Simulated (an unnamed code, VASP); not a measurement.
# Al8Ga4P12O47 (V_O2) in two plane-wave programs, part 3 of 4

Wanted: the spread between two codes on one cell, functional and k mesh. Of the first pair: The structure shown is the start of the unnamed-code relaxation below; VASP solves that cell, so the two are compared at the walk's first step.

VASP 6.6.1 and the unnamed code.

So far. Step 3 (VASP: single point, PBEsol, start cell, pair 1): The run ends at a pressure of 0.97 GPa, with forces up to 5.4 eV/Å.

## (6) VASP: single point, PBEsol, start cell, pair 2

Level of this step: PBEsol; plane waves and PAW (Al, Ga_d, P, O) (VASP).

The same cell, functional, mesh and smearing now go to VASP, with its own data sets.

INCAR

```
SYSTEM = Al8Ga4P12O47
PREC = Accurate
ENCUT = 520
EDIFF = 1E-06
NELM = 120
ISMEAR = -1
SIGMA = 0.01
LREAL = Auto
ALGO = Normal
GGA = PS
NELECT = 416
NBANDS = 264
LORBIT = 11
LWAVE = .FALSE.
LCHARG = .FALSE.
ISIF = 2
ISYM = 0
LASPH = .TRUE.
GGA_COMPAT = .FALSE.
EFERMI = MIDGAP
NCORE = 2
```

POSCAR

```
Al8Ga4P12O47
1.0
    8.5754128112     -4.9779479945     -0.0427180058
    8.5754128112      4.9779479945     -0.0427180058
   -0.0838676572      0.0000000000     11.0343038487
Al Ga P O
8 4 12 47
Direct
    0.2710002957      0.5038412176      0.1661527278
    0.0029742115      0.2258724822      0.8311173954
    0.2655819562      0.0057465791      0.1694456348
    0.9962091149      0.7351736449      0.8357463542
    0.7684822161      0.4998540582      0.1629488204
    0.5023072666      0.2341429544      0.8318541714
    0.7713560917      0.9951322342      0.1689640673
    0.4994921804      0.7340082905      0.8363980009
    0.2371046820      0.2640738268      0.4965514292
    0.2366719227      0.7672170394      0.4968693277
    0.7392097586      0.2633303395      0.5003740689
    0.7377643600      0.7630577138      0.4972457892
    0.2328311159      0.2686587301      0.9961302177
    0.2655841692      0.0064034784      0.6643247159
    0.5012309349      0.2267244512      0.3306631621
    0.2300219310      0.7710484751      0.9991532526
    0.2705255001      0.5035498308      0.6640165120
    0.4928903238      0.7316674266      0.3324430535
    0.7311622000      0.2701622051      0.0027559130
    0.7637737212      0.0069208967      0.6654829918
    0.0021926574      0.2295825369      0.3296477086
    0.7313634898      0.7690764189      0.0034890104
    0.7691548834      0.5000028148      0.6715840879
    0.9932517774      0.7366466458      0.3309273390
    0.2121835735      0.4481707717      0.5592157063
    0.4455554394      0.3506002489      0.2302638407
    0.3600418974      0.2029195247      0.8968605292
    0.0499081335      0.2932361075      0.4476042626
    0.1506975204      0.0593795716      0.7664669371
    0.2917090051      0.1452860210      0.0985689329
    0.2119956278      0.4169981712      0.0529224470
    0.4225594973      0.3675759980      0.7118840591
    0.3638155109      0.2017382853      0.3687389242
    0.0801277931      0.2874463511      0.9528109955
    0.1292788792      0.0847141308      0.2847152297
    0.3036029720      0.1306413418      0.6240695512
    0.2116882869      0.9476782981      0.5539211093
    0.4352581785      0.8592616037      0.2314542302
    0.3538988109      0.7024516689      0.8943785962
    0.0446359401      0.7976964389      0.4417063211
    0.1401952067      0.5619069246      0.7678360610
    0.2996238670      0.6417405387      0.1015693627
    0.2058708120      0.9191775809      0.0526472564
    0.4247774186      0.8699628650      0.7173136458
    0.0787196641      0.7903217145      0.9540336988
    0.1297705664      0.5758497546      0.2857184954
    0.2956199680      0.6350347232      0.6303760353
    0.7099910892      0.4501980979      0.5607670455
    0.9415979282      0.3571450566      0.2289348513
    0.8549466201      0.2057371459      0.9020420710
    0.5481576749      0.2880408554      0.4417983047
    0.6490686882      0.0542109269      0.7692359952
    0.7966405380      0.1412608507      0.0995328108
    0.7062610466      0.4232956557      0.0462277835
    0.9254698171      0.3634187464      0.7178989139
    0.8702923555      0.1949315435      0.3694829594
    0.5836151606      0.2911263677      0.9501601875
    0.6298715917      0.0847447638      0.2838788046
    0.7952270176      0.1356321396      0.6297844016
    0.7061738314      0.9487987044      0.5532727039
    0.9436958480      0.8516117201      0.2281632800
    0.8525259082      0.7021942854      0.8987787252
    0.5524645498      0.7875308867      0.4452614320
    0.6428012763      0.5575223621      0.7667163736
    0.7983651898      0.6417693393      0.0998488614
    0.7107405437      0.9170295610      0.0475464606
    0.9215207907      0.8669852672      0.7117971845
    0.8631545681      0.7029473902      0.3748739213
    0.5797719236      0.7929790526      0.9536132345
    0.6282749113      0.5819833469      0.2872164717
    0.8051920752      0.6276896181      0.6293132710
```

KPOINTS

```
Points of the shifted mesh
1
Reciprocal
 0.2500000000  0.2500000000  0.2500000000 1
```

Potentials, in the order of the species: Al, Ga_d, P and O (PBE family, release 64).

Run with:

```bash
$ mpirun -np 8 vasp_std
```

Numbers of over 12 decimals in the logs are rounded to 6 here.

What it wrote:

```text
[banner, memory and clock lines left out]
running    8 mpi-ranks, on    1 nodes
[...]
[... a notice as in an earlier step ...]

 LDA part: xc-table for (Slater+PW92), standard interpolation
 POSCAR, INCAR and KPOINTS ok, starting setup
[...]
entering main loop
       N       E                     dE             d eps       ncg     rms          rms(c)
DAV:   1     0.523358488194E+04    0.52336E+04   -0.18127E+05   528   0.171E+03
DAV:   2     0.230358731564E+03   -0.50032E+04   -0.47094E+04   640   0.461E+02
DAV:   3    -0.541304507790E+03   -0.77166E+03   -0.74883E+03   608   0.201E+02
DAV:   4    -0.600172845831E+03   -0.58868E+02   -0.58319E+02   784   0.562E+01
DAV:   5    -0.601950155008E+03   -0.17773E+01   -0.17709E+01   704   0.961E+00BRMIX: very serious problems
 the old and the new charge density differ
 old charge density:   418.00000 new  416.00000
    0.810E+01
DAV:   6    -0.534654129845E+03    0.67296E+02   -0.25171E+02   848   0.532E+01    0.428E+01
DAV:   7    -0.536760737049E+03   -0.21066E+01   -0.25364E+01   688   0.126E+01    0.147E+01
DAV:   8    -0.535940383672E+03    0.82035E+00   -0.26883E+00   840   0.821E+00    0.948E+00
DAV:   9    -0.535793777883E+03    0.14661E+00   -0.28849E+00   768   0.653E+00    0.609E+00
[...]
DAV:  24    -0.535310550912E+03    0.55697E-05   -0.94168E-06   656   0.150E-02    0.266E-02
DAV:  25    -0.535310549220E+03    0.16920E-05   -0.39473E-06   544   0.692E-03    0.986E-03
DAV:  26    -0.535310549454E+03   -0.23375E-06   -0.30898E-06   432   0.454E-03
   1 F= -.53531055E+03 E0= -.53530212E+03  d E =-.168670E-01
```

Parts of OUTCAR (step 6):

```text
  Total       -9.9792939     -8.7755472    -20.6832789      7.2945422      3.9935382      6.8449618
  in kB      -16.9725272    -14.9252257    -35.1775905     12.4063704      6.7921073     11.6417355
  external PRESSURE =     -22.3584478 kB  Pullay stress =       0.0000000 kB

 POSITION                                       TOTAL-FORCE (eV/Angst)
 -----------------------------------------------------------------------------------
      6.63065      1.15907      1.80028        -1.502038     -0.736884      0.794303
      1.89275      1.10958      9.16103        -0.228195      0.821245      1.182136
      2.31254     -1.29345      1.85812        -0.157414      0.578365     -1.337059
     14.77723     -1.29942      9.14792        -0.465417      0.063528     -0.760643
     10.86284     -1.33722      1.74385        -0.113362     -0.226143      0.491151
      6.24560     -1.33491      9.14747        -0.229214     -0.304148     -0.198358
     15.13420      1.11395      1.78894         0.467522      1.322852     -0.914163
     10.50763      1.16741      9.17638        -0.122408     -0.259066     -0.668405
      4.25617      0.13425      5.45769         0.255072      0.533714      0.401776
      8.56709      2.64103      5.43972        -0.981108      0.176153      0.574179
      8.55523     -2.36890      5.47845        -0.083373      0.799783     -0.647884
     12.82847      0.12591      5.42265        -0.527334      0.191467      2.492850
      4.21694      0.17835     10.97018         0.322937     -2.128043      0.728982
      2.27669     -1.29019      7.31874         1.345322     -3.523446      0.754923
[...]
-----------------------------------------------------------------------------------
    total drift:                                0.010429      0.020320     -0.039968

  FREE ENERGIE OF THE ION-ELECTRON SYSTEM (eV)
  ---------------------------------------------------
  free  energy   TOTEN  =      -535.3105494535 eV

  energy  without entropy=     -535.2936824814  energy(sigma->0) =     -535.30211597

[... 2 parts as in an earlier step ...]

[... 1 further part left out ...]
[key lines of the parts left out:]
E-fermi :   0.7021
```

The cell is charged against a uniform background.

The run ends at a pressure of -2.24 GPa, with forces up to 6.0 eV/Å.

## (7) Comparison

Forces on 7 of the 71 atoms, those with the largest forces and the largest differences (eV/Å; atoms numbered as in POSCAR):

| atom | unnamed code x, y, z | VASP x, y, z |
| --- | --- | --- |
| P15 | 0.080, 4.594, 1.293 | 0.059, 4.412, 1.222 |
| P17 | -2.888, 0.083, 3.096 | -2.829, 0.085, 3.062 |
| P21 | 0.848, 5.322, 3.019 | 0.815, 5.135, 2.940 |
| P22 | -1.457, -3.337, -2.391 | -1.396, -3.224, -2.342 |
| O35 | -0.382, -4.088, -1.540 | -0.345, -3.914, -1.500 |
| O58 | -0.710, -4.843, -1.944 | -0.678, -4.669, -1.904 |
| O66 | 3.199, 2.188, 2.236 | 3.097, 2.080, 2.214 |

The forces differ by 40 meV/Å r.m.s., which is 3.1 % of the r.m.s. force of 1.281 eV/Å (both taken over all components). The cell carries a charge of +2 e against a uniform background, so its pressure also hangs on how the neutralising background is counted, and in a defect's cell a gap may be the spacing between its levels.

[end of part 3 of 4]

[Lines on the potential files, build, host, timing and source positions are cut from VASP's logs without a mark.]

[Logs are printed without paths, hosts, clocks, repeated set-up lines and the standing remarks that a program may print on its own settings, such as how far it seeks lower states.]

[Hosts, paths, dates, database ids (printed as entryN), source tags and the programs' standing remarks are cut or masked in the printed files.]

[VASP runs that did not converge can be left out without a line of their own.]
